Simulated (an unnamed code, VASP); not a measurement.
# Al2O3 (Corundum) in two plane-wave programs, part 2 of 3

Aim: how closely do two programs agree when they are given the same cell, functional and k mesh? The cell is taken from a series of runs on this material, whose earlier steps may have relaxed, scaled, displaced or heated it; both programs get it as it stands.

VASP 6.6.1 and the unnamed code.

So far: The structure; VASP: zone-centre phonons, LDA.

### 2. VASP: zone-centre phonons, LDA (continued)

Level of this step: LDA; plane waves and PAW (Al, O) (VASP).

Parts of OUTCAR (step 2):

```text
ion  position               nearest neighbor table
   1  0.352  0.352  0.352-   9 1.84  10 1.84   8 1.84   7 1.95   5 1.95   6 1.95   2 2.62   3 2.76
                             3 2.76   3 2.76   2 3.19   2 3.19   2 3.19
   2  0.148  0.148  0.148-  10 1.84   9 1.84   8 1.84   6 1.95   5 1.95   7 1.95   1 2.62   4 2.76
                             4 2.76   4 2.76   1 3.19   1 3.19   1 3.19
   3  0.648  0.648  0.648-   6 1.84   7 1.84   5 1.84  10 1.95   8 1.95   9 1.95   4 2.62   1 2.76
                             1 2.76   1 2.76   4 3.19   4 3.19   4 3.19
   4  0.852  0.852  0.852-   7 1.84   6 1.84   5 1.84   9 1.95   8 1.95  10 1.95   3 2.62   2 2.76
                             2 2.76   2 2.76   3 3.19   3 3.19   3 3.19
   5  0.556  0.944  0.250-   3 1.84   4 1.84   1 1.95   2 1.95
   6  0.250  0.556  0.944-   3 1.84   4 1.84   2 1.95   1 1.95
   7  0.944  0.250  0.556-   4 1.84   3 1.84   1 1.95   2 1.95
   8  0.444  0.056  0.750-   1 1.84   2 1.84   3 1.95   4 1.95
   9  0.750  0.444  0.056-   1 1.84   2 1.84   4 1.95   3 1.95
  10  0.056  0.750  0.444-   2 1.84   1 1.84   3 1.95   4 1.95

  LATTYP: Found a trigonal (rhomboedric) cell.
 ALAT       =     5.0768929222
 COS(alpha) =     0.5685211722

 Subroutine GETGRP returns: Found 12 space group operations
 (whereof  6 operations were pure point group operations)

The static configuration has the point symmetry S_6 .
 The point group associated with its full space group is D_3d.

 Found     32 irreducible k-points:

   k-points           NKPTS =     32   k-points in BZ     NKDIM =     32   number of bands    NBANDS=     34

   dimension x,y,z NGX =    42 NGY =   42 NGZ =   42
   dimension x,y,z NGXF=    84 NGYF=   84 NGZF=   84

   ENCUT  =  600.0 eV  44.10 Ry    6.64 a.u.  10.14 10.14 10.14*2*pi/ulx,y,z

   NELECT =      48.0000    total number of electrons

 k-points in reciprocal lattice and weights: Automatic mesh
   0.00000000  0.00000000  0.00000000       0.005
   0.16666667  0.00000000  0.00000000       0.028
   0.33333333 -0.00000000 -0.00000000       0.028
   0.50000000 -0.00000000 -0.00000000       0.014
   0.16666667  0.16666667  0.00000000       0.028
   0.33333333  0.16666667 -0.00000000       0.056
   0.50000000  0.16666667 -0.00000000       0.056
  -0.33333333  0.16666667  0.00000000       0.056
  -0.16666667  0.16666667  0.00000000       0.028
[...]
-0.33333333  0.50000000  0.33333333       0.028
   0.50000000  0.50000000  0.50000000       0.005

 average (electrostatic) potential at core
       1 -69.2687       2 -69.2687       3 -69.2687       4 -69.2687       5 -67.9103
       6 -67.9103       7 -67.9103       8 -67.9103       9 -67.9103      10 -67.9103

   2 f  =   23.020451 THz   144.641759 2PiTHz  767.879588 cm-1    95.204892 meV
             X         Y         Z           dx          dy          dz
      0.000000  0.000000  4.524338    -0.085510   -0.098876    0.000000
      0.000000  0.000000  1.903060    -0.085513    0.098874   -0.000000
      0.000000  0.000000  8.330458     0.085510    0.098876   -0.000000
      0.000000  0.000000 10.951736     0.085513   -0.098874    0.000000
     -0.916034  1.361451  7.498631     0.178197   -0.000005    0.000004
     -0.721034 -1.474035  7.498631    -0.259726   -0.252833   -0.292669
      1.637069  0.112583  7.498631    -0.259720    0.252834    0.292665
      0.916034 -1.361451  5.356165    -0.178197    0.000005   -0.000004
      0.721034  1.474035  5.356165     0.259726    0.252833    0.292669
     -1.637069 -0.112583  5.356165     0.259720   -0.252834   -0.292665

   3 f  =   22.884705 THz   143.788844 2PiTHz  763.351602 cm-1    94.643494 meV
             X         Y         Z           dx          dy          dz
      0.000000  0.000000  4.524338     0.000000   -0.000000   -0.063378
      0.000000  0.000000  1.903060    -0.000000   -0.000000   -0.063378
      0.000000  0.000000  8.330458    -0.000000    0.000000    0.063378
      0.000000  0.000000 10.951736     0.000000    0.000000    0.063378
     -0.916034  1.361451  7.498631    -0.000000    0.233804   -0.330643
     -0.721034 -1.474035  7.498631    -0.202480   -0.116902   -0.330643
      1.637069  0.112583  7.498631     0.202480   -0.116902   -0.330643
      0.916034 -1.361451  5.356165     0.000000   -0.233804    0.330643
      0.721034  1.474035  5.356165     0.202480    0.116902    0.330643
     -1.637069 -0.112583  5.356165    -0.202480    0.116902    0.330643

   4 f  =   20.999421 THz   131.943251 2PiTHz  700.465275 cm-1    86.846587 meV
             X         Y         Z           dx          dy          dz
      0.000000  0.000000  4.524338     0.000000   -0.000000   -0.177002
      0.000000  0.000000  1.903060     0.000000    0.000000    0.177002
      0.000000  0.000000  8.330458     0.000000   -0.000000   -0.177002
      0.000000  0.000000 10.951736     0.000000    0.000000    0.177002
     -0.916034  1.361451  7.498631     0.381812   -0.000000   -0.000000
     -0.721034 -1.474035  7.498631    -0.190906    0.330659   -0.000000
      1.637069  0.112583  7.498631    -0.190906   -0.330659    0.000000
      0.916034 -1.361451  5.356165     0.381812   -0.000000    0.000000
      0.721034  1.474035  5.356165    -0.190906    0.330659   -0.000000
     -1.637069 -0.112583  5.356165    -0.190906   -0.330659    0.000000

   5 f  =   19.710154 THz   123.842552 2PiTHz  657.459977 cm-1    81.514611 meV
             X         Y         Z           dx          dy          dz
      0.000000  0.000000  4.524338    -0.000000   -0.000000   -0.113962
      0.000000  0.000000  1.903060    -0.000000    0.000000    0.113962
      0.000000  0.000000  8.330458     0.000000    0.000000    0.113962
      0.000000  0.000000 10.951736     0.000000   -0.000000   -0.113962
     -0.916034  1.361451  7.498631    -0.397503   -0.000000   -0.000000
     -0.721034 -1.474035  7.498631     0.198751   -0.344247    0.000000
      1.637069  0.112583  7.498631     0.198751    0.344247   -0.000000
      0.916034 -1.361451  5.356165     0.397503   -0.000000    0.000000
      0.721034  1.474035  5.356165    -0.198751    0.344247   -0.000000
     -1.637069 -0.112583  5.356165    -0.198751   -0.344247    0.000000

   6 f  =   19.364897 THz   121.673234 2PiTHz  645.943421 cm-1    80.086741 meV
             X         Y         Z           dx          dy          dz
      0.000000  0.000000  4.524338    -0.119174    0.111340   -0.000000
      0.000000  0.000000  1.903060     0.119161    0.111354   -0.000000
      0.000000  0.000000  8.330458    -0.119174    0.111340   -0.000000
      0.000000  0.000000 10.951736     0.119161    0.111354   -0.000000
     -0.916034  1.361451  7.498631    -0.000016   -0.465657    0.080799
     -0.721034 -1.474035  7.498631    -0.319811    0.088318   -0.040396
      1.637069  0.112583  7.498631     0.319843    0.088281   -0.040404
      0.916034 -1.361451  5.356165    -0.000016   -0.465657    0.080799
      0.721034  1.474035  5.356165    -0.319811    0.088318   -0.040396
     -1.637069 -0.112583  5.356165     0.319843    0.088281   -0.040404

   7 f  =   19.364897 THz   121.673234 2PiTHz  645.943421 cm-1    80.086741 meV
             X         Y         Z           dx          dy          dz
      0.000000  0.000000  4.524338     0.111340    0.119174   -0.000000
      0.000000  0.000000  1.903060     0.111354   -0.119161    0.000000
      0.000000  0.000000  8.330458     0.111340    0.119174   -0.000000
      0.000000  0.000000 10.951736     0.111354   -0.119161    0.000000
     -0.916034  1.361451  7.498631     0.272952   -0.000027    0.000005
     -0.721034 -1.474035  7.498631    -0.281023   -0.319822   -0.069977
      1.637069  0.112583  7.498631    -0.280986    0.319832    0.069972
      0.916034 -1.361451  5.356165     0.272952   -0.000027    0.000005
      0.721034  1.474035  5.356165    -0.281023   -0.319822   -0.069977
     -1.637069 -0.112583  5.356165    -0.280986    0.319832    0.069972

   8 f  =   18.295757 THz   114.955630 2PiTHz  610.280754 cm-1    75.665136 meV
             X         Y         Z           dx          dy          dz
      0.000000  0.000000  4.524338    -0.000000   -0.000000   -0.467622
      0.000000  0.000000  1.903060    -0.000000    0.000000    0.467622
      0.000000  0.000000  8.330458    -0.000000   -0.000000   -0.467622
      0.000000  0.000000 10.951736    -0.000000    0.000000    0.467622
     -0.916034  1.361451  7.498631    -0.144521   -0.000000    0.000000
     -0.721034 -1.474035  7.498631     0.072261   -0.125159    0.000000
      1.637069  0.112583  7.498631     0.072261    0.125159   -0.000000
      0.916034 -1.361451  5.356165    -0.144521   -0.000000    0.000000
      0.721034  1.474035  5.356165     0.072261   -0.125159    0.000000
     -1.637069 -0.112583  5.356165     0.072261    0.125159   -0.000000

   9 f  =   18.125190 THz   113.883929 2PiTHz  604.591269 cm-1    74.959730 meV
             X         Y         Z           dx          dy          dz
      0.000000  0.000000  4.524338    -0.000000   -0.000000    0.193472
      0.000000  0.000000  1.903060     0.000000   -0.000000    0.193472
      0.000000  0.000000  8.330458    -0.000000   -0.000000    0.193472
      0.000000  0.000000 10.951736     0.000000   -0.000000    0.193472
     -0.916034  1.361451  7.498631    -0.000000    0.337106   -0.167546
     -0.721034 -1.474035  7.498631    -0.291943   -0.168553   -0.167546
      1.637069  0.112583  7.498631     0.291943   -0.168553   -0.167546
      0.916034 -1.361451  5.356165    -0.000000    0.337106   -0.167546
      0.721034  1.474035  5.356165    -0.291943   -0.168553   -0.167546
     -1.637069 -0.112583  5.356165     0.291943   -0.168553   -0.167546
    [... 271 further lines ...]
      0.721034  1.474035  5.356165     0.027932   -0.278708   -0.000034
     -1.637069 -0.112583  5.356165     0.027968   -0.278712   -0.000048

 MACROSCOPIC STATIC DIELECTRIC TENSOR IONIC CONTRIBUTION
 ------------------------------------------------------
           5.693039     0.000000    -0.000000
           0.000000     5.693039    -0.000000
          -0.000000    -0.000000     7.517927
 ------------------------------------------------------

 ELASTIC MODULI CONTR FROM IONIC RELAXATION (kBar)
 Direction    XX          YY          ZZ          XY          YZ          ZX
 --------------------------------------------------------------------------------
 XX        -429.4111    186.1783    160.9787      0.0000    111.2323     -0.0000
 YY         186.1783   -429.4111    160.9787     -0.0000   -111.2323      0.0000
 ZZ         160.9787    160.9787   -245.5292     -0.0000     -0.0000     -0.0000
 XY           0.0000     -0.0000     -0.0000   -307.8061     -0.0000    109.5616
 YZ         111.2323   -111.2323     -0.0000     -0.0000   -158.7802      0.0000
 ZX          -0.0000      0.0000     -0.0000    109.5616      0.0000   -157.0761
 --------------------------------------------------------------------------------

 PIEZOELECTRIC TENSOR IONIC CONTR  for field in x, y, z        (C/m^2)
          XX          YY          ZZ          XY          YZ          ZX
  --------------------------------------------------------------------------------
  x    -0.00000     0.00000     0.00000     0.00000    -0.00000     0.00000
  y     0.00000     0.00000     0.00000     0.00000    -0.00000     0.00000
  z    -0.00000     0.00000    -0.00000    -0.00000    -0.00000     0.00000
```

(Continued in part 3 of 3.)

[Lines on the potential files, build, host, timing and source positions are cut from VASP's logs without a mark.]

[Logs are printed without paths, hosts, clocks, repeated set-up lines and the standing remarks that a program may print on its own settings, such as how far it seeks lower states.]

[Hosts, paths, dates, database ids (printed as entryN), source tags and the programs' standing remarks are cut or masked in the printed files.]

[VASP runs that did not converge can be left out without a line of their own.]
